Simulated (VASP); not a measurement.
# KAuF3 (Pm-3m) in VASP: further runs, part 2 of 2

VASP 6.6.1.

## Step 4: Single point, PBEsol

This run uses another cell than the first one, of 18.04 Å³/atom, 1.111 times its volume.

The input, INCAR:

```
PREC     = Accurate       # precision mode
ENCUT    = 520            # plane-wave cutoff, eV
EDIFF    = 1E-6           # SCF threshold, eV
ISMEAR   = -1             # smearing method
SIGMA    = 0.1            # smearing width, eV
LREAL    = F              # projectors in reciprocal space
LASPH    = T              # aspherical terms in the spheres
NELM     = 100            # most SCF steps
ALGO     = Normal         # electronic algorithm
ISIF     = 2              # what is computed and relaxed
LWAVE    = F              # write WAVECAR
LCHARG   = T              # write CHGCAR
GGA      = PS             # functional
LELF     = T              # ELF
LVHAR    = T            
NBANDS   = 28             # bands
```

The input, KPOINTS:

```
regular mesh
0
Gamma
  5 5 5
```

The input, POSCAR:

```
KAuF3
1.0
    4.4844000000      0.0000000000      0.0000000000
    0.0000000000      4.4844000000      0.0000000000
    0.0000000000      0.0000000000      4.4844000000
K Au F
1 1 3
Direct
    0.5000000000      0.5000000000      0.5000000000
    0.0000000000      0.0000000000      0.0000000000
    0.5000000000      0.0000000000      0.0000000000
    0.0000000000      0.0000000000      0.5000000000
    0.0000000000      0.5000000000      0.0000000000
```

Command:

```bash
$ cat potpaw_PBE.64/K_sv/POTCAR potpaw_PBE.64/Au/POTCAR potpaw_PBE.64/F/POTCAR > POTCAR
$ mpirun -np 1 vasp_std > vasp.out
```

Run time: 24 s. Hardware: 1 thread of Intel Xeon Platinum 8375C at 2.90GHz (Ice Lake), shared host; peak memory 0.21 GiB.

It converged, with:

```yaml
Free_energy: -18.8672 eV
Pressure: -3.6 GPa
```

Levels at points of the mesh, in eV from the Fermi level:
```tsv
k point	band 19	band 20	band 21	band 22	band 23	band 24
(0.00, 0.00, 0.00)	-2.71	-2.13	-2.13	0.81	6.58	6.90
```

Caveat: the PAW data sets were made with another functional, which shifts forces and pressure a little; spin-orbit coupling is left out, which moves the levels of the heavy elements; an odd number of electrons without spin polarisation forces a metal; a magnetic or distorted state may lie lower.

## Step 5: Single point, PBEsol

This run uses another cell than the first one, of 19.84 Å³/atom, 1.222 times its volume.

The input, INCAR:

```
  PREC = Accurate
  ENCUT = 520
  EDIFF = 1E-6
  ISMEAR = -1
  SIGMA = 0.1
  LREAL = F
  LASPH = T
  NELM = 60
  ALGO = Normal
  ISIF = 2
  LWAVE = F
  LCHARG = F
  GGA = PS
  NBANDS = 28
```

KPOINTS is that of step 4.

Edit POSCAR of step 4 so:

```diff
@@ -2,5 +2,5 @@
 1.0
-    4.4844000000      0.0000000000      0.0000000000
-    0.0000000000      4.4844000000      0.0000000000
-    0.0000000000      0.0000000000      4.4844000000
+    4.6291569498      0.0000000000      0.0000000000
+    0.0000000000      4.6291569498      0.0000000000
+    0.0000000000      0.0000000000      4.6291569498
 K Au F
```

Potentials or basis: VASP PAW PBE potentials, release 64 (K_sv, Au, F).

Command:

```bash
$ cat potpaw_PBE.64/K_sv/POTCAR potpaw_PBE.64/Au/POTCAR potpaw_PBE.64/F/POTCAR > POTCAR
$ mpirun -np 1 vasp_std > vasp.out
```

OUTCAR:

```text
PREC = Accurate
   ENCUT = 520
   EDIFF = 1E-6
   ISMEAR = -1
   LREAL = F
   LASPH = T
   NELM = 60
   ISIF = 2
   GGA = PS

 ion  position               nearest neighbor table
   1  0.500  0.500  0.500-
   2  0.000  0.000  0.000-   3 2.31   4 2.31   5 2.31   4 2.31   5 2.31   3 2.31
   3  0.500  0.000  0.000-   2 2.31   2 2.31
   4  0.000  0.000  0.500-   2 2.31   2 2.31
   5  0.000  0.500  0.000-   2 2.31   2 2.31

  LATTYP: Found a simple cubic cell.
 ALAT       =     4.6291569498
[... 493 lines left out ...]
  --------------------------------------------------------------------------------------
  -------------------------------------------------------------------------------------
  Total       -4.5336417     -4.5336417     -4.5336417      0.0000000     -0.0000000     -0.0000000
  in kB      -73.2237665    -73.2237665    -73.2237665      0.0000000     -0.0000000     -0.0000000
  external PRESSURE =     -73.2237665 kB  Pullay stress =       0.0000000 kB

 VOLUME and BASIS-vectors are now :
 -----------------------------------------------------------------------------
  energy-cutoff  :      520.00
  volume of cell :       99.20
      direct lattice vectors                 reciprocal lattice vectors
     4.629156950  0.000000000  0.000000000     0.216022056  0.000000000  0.000000000
     0.000000000  4.629156950  0.000000000     0.000000000  0.216022056  0.000000000
     0.000000000  0.000000000  4.629156950     0.000000000  0.000000000  0.216022056

 POSITION                                       TOTAL-FORCE (eV/Angst)
 -----------------------------------------------------------------------------------
      2.31458      2.31458      2.31458         0.000000      0.000000      0.000000
      0.00000      0.00000      0.00000         0.000000      0.000000      0.000000
      2.31458      0.00000      0.00000         0.000000      0.000000      0.000000
      0.00000      0.00000      2.31458         0.000000      0.000000      0.000000
      0.00000      2.31458      0.00000         0.000000      0.000000      0.000000
 -----------------------------------------------------------------------------------
    total drift:                                0.000000      0.000000     -0.000000

  FREE ENERGIE OF THE ION-ELECTRON SYSTEM (eV)
  ---------------------------------------------------
  free  energy   TOTEN  =       -18.5625989422 eV

  energy  without entropy=      -18.5229957041  energy(sigma->0) =      -18.54279732
```

Run time: 21 s. Hardware: 1 thread of Intel Xeon Platinum 8375C at 2.90GHz (Ice Lake), shared host; peak memory 0.21 GiB.

What came out:

```
Free energy : -18.5626 eV
Pressure    : -7.3 GPa
```

Levels at points of the mesh, in eV from the Fermi level:
```csv
k point,band 17,band 18,band 19,band 20,band 21,band 22,band 23,band 24,band 25,band 26
"(0.00, 0.00, 0.00)",-2.36,-2.36,-2.36,-1.94,-1.94,0.90,6.55,7.33,7.33,9.27
```

Caveat: the PAW data sets were made with another functional, which shifts forces and pressure a little; spin-orbit coupling is left out, which moves the levels of the heavy elements; an odd number of electrons without spin polarisation forces a metal; a magnetic or distorted state may lie lower.

## Step 6: Overview

```tsv
cell	gap on the mesh (eV)	pressure (GPa)
a = 4.330 Å, 5 atoms	none	3.6
a = 4.447 Å, 5 atoms	none	-2.2
a = 4.484 Å, 5 atoms	none	-3.6
a = 4.629 Å, 5 atoms	none	-7.3
```

Alike in all rows: task single point; level PBEsol; potentials or basis VASP PAW PBE potentials, release 64 (K_sv, Au, F); no spin polarisation; k mesh 5 × 5 × 5; cutoff (eV) 520; smearing fermi-dirac 0.1 eV.

Caveats: the PAW data sets were made with another functional, which shifts forces and pressure a little; spin-orbit coupling is left out, which moves the levels of the heavy elements; an odd number of electrons without spin polarisation forces a metal; a magnetic or distorted state may lie lower.

Total energies depend on the potentials used, so only differences within one code and one set of settings carry meaning.
